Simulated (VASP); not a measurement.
# NiRh (R-3m) in VASP: single point with PBEsol

Aim: the single point of NiRh with PBEsol.

Everything below comes from runs of VASP 6.6.1. Logs are shortened: lines on timing, memory, paths and dates and some standing lists are left out, and cuts for length are marked.

## Step 1: The cell of the first run

It takes space group R-3m (No. 166, trigonal). The conventional cell has a = 2.628 Å, b = 2.628 Å, c = 12.335 Å, α = 90.00°, β = 90.00°, γ = 120.00°. Ni (site symmetry -3m) has 6 Rh at 2.56 Å and 6 Ni at 2.63 Å within 3.4 Å. Within 3.4 Å of Rh (site symmetry -3m) lie 6 Ni at 2.56 Å and 6 Rh at 2.63 Å.

## Step 2: Single point, PBEsol, collinear spin, ferromagnetic start

INCAR

```
SYSTEM = NiRh
ALGO = Normal ; EDIFF = 1E-7
ENCUT = 520 ; GGA = PS
ISIF = 2 ; ISMEAR = -1
ISPIN = 2 ; LASPH = .TRUE.
LCHARG = .FALSE. ; LMAXMIX = 4
LORBIT = 11 ; LREAL = .FALSE.
LWAVE = .FALSE. ; MAGMOM = 1.5 1
NBANDS = 24 ; NELM = 150
PREC = Accurate ; SIGMA = 0.05
```

KPOINTS

```
k-points
0
G
  15 15 15
  0 0 0
```

POSCAR

```
NiRh
1.0
    1.3141283400      0.7587123509      4.1117064147
   -1.3141283400      0.7587123509      4.1117064147
    0.0000000000     -1.5174247017      4.1117064147
Ni Rh
1 1
Direct
    0.0000000000      0.0000000000      0.0000000000
    0.5000000000      0.5000000000      0.5000000000
```

Potentials or basis: VASP PAW PBE potentials, release 64 (Ni, Rh_pv).

Command:

```
$ cat potpaw_PBE.64/Ni/POTCAR potpaw_PBE.64/Rh_pv/POTCAR > POTCAR
$ mpirun -np 1 vasp_std > vasp.out
```

OUTCAR:

```text
SYSTEM = NiRh
   EDIFF = 1E-7
   ENCUT = 520
   GGA = PS
   ISIF = 2
   ISMEAR = -1
   ISPIN = 2
   LASPH = .TRUE.
   LORBIT = 11
   LREAL = .FALSE.
   NELM = 150
   PREC = Accurate

 ion  position               nearest neighbor table
   1  0.000  0.000  0.000-   2 2.56   2 2.56   2 2.56   2 2.56   2 2.56   2 2.56
   2  0.500  0.500  0.500-   1 2.56   1 2.56   1 2.56   1 2.56   1 2.56   1 2.56

  LATTYP: Found a trigonal (rhomboedric) cell.
 ALAT       =     4.3827739351
 COS(alpha) =     0.8201926594

  Lattice vectors:

 A1 = (   1.3141283400,   0.7587123509,   4.1117064147)
 A2 = (  -1.3141283400,   0.7587123509,   4.1117064147)
 A3 = (   0.0000000000,  -1.5174247017,   4.1117064147)

Analysis of symmetry for initial positions (statically):
=====================================================================
 Subroutine PRICEL returns:
 Original cell was already a primitive cell.

 Routine SETGRP: Setting up the symmetry group for a
 trigonal (rhombohedral) supercell.

 Subroutine GETGRP returns: Found 12 space group operations
 (whereof 12 operations were pure point group operations)
 out of a pool of 12 trial point group operations.

The static configuration has the point symmetry D_3d.

Analysis of symmetry for dynamics (positions and initial velocities):
=====================================================================
 Subroutine PRICEL returns:
 Original cell was already a primitive cell.

 Routine SETGRP: Setting up the symmetry group for a
 trigonal (rhombohedral) supercell.

 Subroutine GETGRP returns: Found 12 space group operations
 (whereof 12 operations were pure point group operations)
 out of a pool of 12 trial point group operations.

The dynamic configuration has the point symmetry D_3d.

Analysis of structural, dynamic, and magnetic symmetry:
=====================================================================
 Subroutine PRICEL returns:
 Original cell was already a primitive cell.

 Routine SETGRP: Setting up the symmetry group for a
 trigonal (rhombohedral) supercell.

 Subroutine GETGRP returns: Found 12 space group operations
 (whereof 12 operations were pure point group operations)
 out of a pool of 12 trial point group operations.

The overall configuration has the point symmetry D_3d.

 Subroutine INISYM returns: Found 12 space group operations
 (whereof 12 operations are pure point group operations),
 and found     1 'primitive' translations

----------------------------------------------------------------------------------------

                                     Primitive cell

  volume of cell :      24.5973
[... 112 lines left out ...]
  Thomas-Fermi vector in A             =   2.735688
   LORBIT       =     11    0 simple, 1 ext, 2 COOP (PROOUT), +10 PAW based schemes
   GGA     = PS    functional components
   LHFCALC =     F    Hartree Fock is set to
   AEXX    =    0.0000 exact exchange contribution
   IVDW    =     0    specifies the selected vdW correction
   LEPSILON=     F    determine dielectric tensor
   LRPA    =     F    only Hartree local field effects (RPA)
 spin polarized calculation
  energy-cutoff  :      520.00
  volume of cell :       24.60
 maximum number of plane-waves:       675
 NGX is ok and might be reduce to    36
   NGX = 17   NGY = 17   NGZ = 17

 number of electron      25.0000004 magnetization       0.9103615

 Free energy of the ion-electron system (eV)
  ---------------------------------------------------
  ext. energy  EPLUGINS =         0.00000000
  ---------------------------------------------------
  free energy    TOTEN  =       -14.14600470 eV

  energy without entropy =      -14.11362207  energy(sigma->0) =      -14.12981338

 E-fermi :  10.5740     XC(G=0): -13.8648

 val. band max:       10.5735017791   @ k =   0.4000   0.4000   0.0667
 cond. band min:      10.5751870357   @ k =  -0.3333   0.0667   0.0667
 fundamental gap:      0.0016852565
 Fermi energy:        10.5739930633

 spin component 1

 k-point     1 :       0.0000    0.0000    0.0000
  band No.  band energies     occupation
      1     -36.0716      1.00000
      2     -35.7708      1.00000
      3     -35.7708      1.00000
      4       2.1132      1.00000
      5       4.8515      1.00000
      6       7.4117      1.00000
[... 637 lines left out ...]
     23      34.3199      0.00000
     24      35.9426      0.00000

 [... further k-points ...]

 spin component 2

 k-point     1 :       0.0000    0.0000    0.0000
  band No.  band energies     occupation
      1     -35.7811      1.00000
      2     -35.5258      1.00000
      3     -35.5258      1.00000
      4       2.1429      1.00000
      5       5.0431      1.00000
      6       7.6572      1.00000
[... 637 lines left out ...]
     23      34.3852      0.00000
     24      35.9915      0.00000

 [... further k-points ...]

------------------------ aborting loop because EDIFF is reached ----------------------------------------

  FORCE on cell =-STRESS in cart. coord.  units (eV):
  Direction    XX          YY          ZZ          XY          YZ          ZX
  --------------------------------------------------------------------------------------
  -------------------------------------------------------------------------------------
  Total       -0.5727531     -0.5727531      0.0023875      0.0000000      0.0000000      0.0000000
  in kB      -37.3069492    -37.3069492      0.1555140      0.0000000      0.0000000      0.0000000
  external PRESSURE =     -24.8194614 kB  Pullay stress =       0.0000000 kB

 VOLUME and BASIS-vectors are now :
 -----------------------------------------------------------------------------
  energy-cutoff  :      520.00
  volume of cell :       24.60
      direct lattice vectors                 reciprocal lattice vectors
     1.314128340  0.758712351  4.111706415     0.380480342  0.219670428  0.081069342
    -1.314128340  0.758712351  4.111706415    -0.380480342  0.219670428  0.081069342
     0.000000000 -1.517424702  4.111706415     0.000000000 -0.439340856  0.081069342

 POSITION                                       TOTAL-FORCE (eV/Angst)
 -----------------------------------------------------------------------------------
      0.00000      0.00000      0.00000         0.000000     -0.000000      0.000000
      0.00000      0.00000      6.16756        -0.000000      0.000000     -0.000000
 -----------------------------------------------------------------------------------
    total drift:                                0.000000     -0.000000      0.000000

  FREE ENERGIE OF THE ION-ELECTRON SYSTEM (eV)
  ---------------------------------------------------
  free  energy   TOTEN  =       -14.1460046968 eV

  energy  without entropy=      -14.1136220671  energy(sigma->0) =      -14.12981338

 total charge

# of ion       s       p       d       tot
------------------------------------------
    1        0.478   0.485   8.296   9.260
    2        0.434   6.321   7.107  13.863
--------------------------------------------------
tot          0.912   6.807  15.403  23.123

 magnetization (x)

# of ion       s       p       d       tot
------------------------------------------
    1       -0.002  -0.009   0.615   0.603
    2       -0.001  -0.005   0.323   0.317
--------------------------------------------------
tot         -0.003  -0.014   0.938   0.920
```

Run time: 18 min. Hardware: 1 thread of Intel Xeon Platinum 8488C (Sapphire Rapids), shared host; peak memory 0.48 GiB.

Results:

| Property | Result |
| --- | --- |
| Free energy | -14.1460 eV |
| Pressure | -2.5 GPa |
| Net moment | 0.91 μB per cell |
| Site moments | Ni +0.60; Rh +0.32 μB |
| Valence electrons inside the program's atomic spheres | Ni 9.26; Rh 13.86 |

Stress tensor (GPa, compression positive):
```
-3.73  0.00  0.00
 0.00 -3.73  0.00
 0.00  0.00  0.02
```

Caveat: the PAW data sets were made with another functional, which shifts forces and pressure a little.
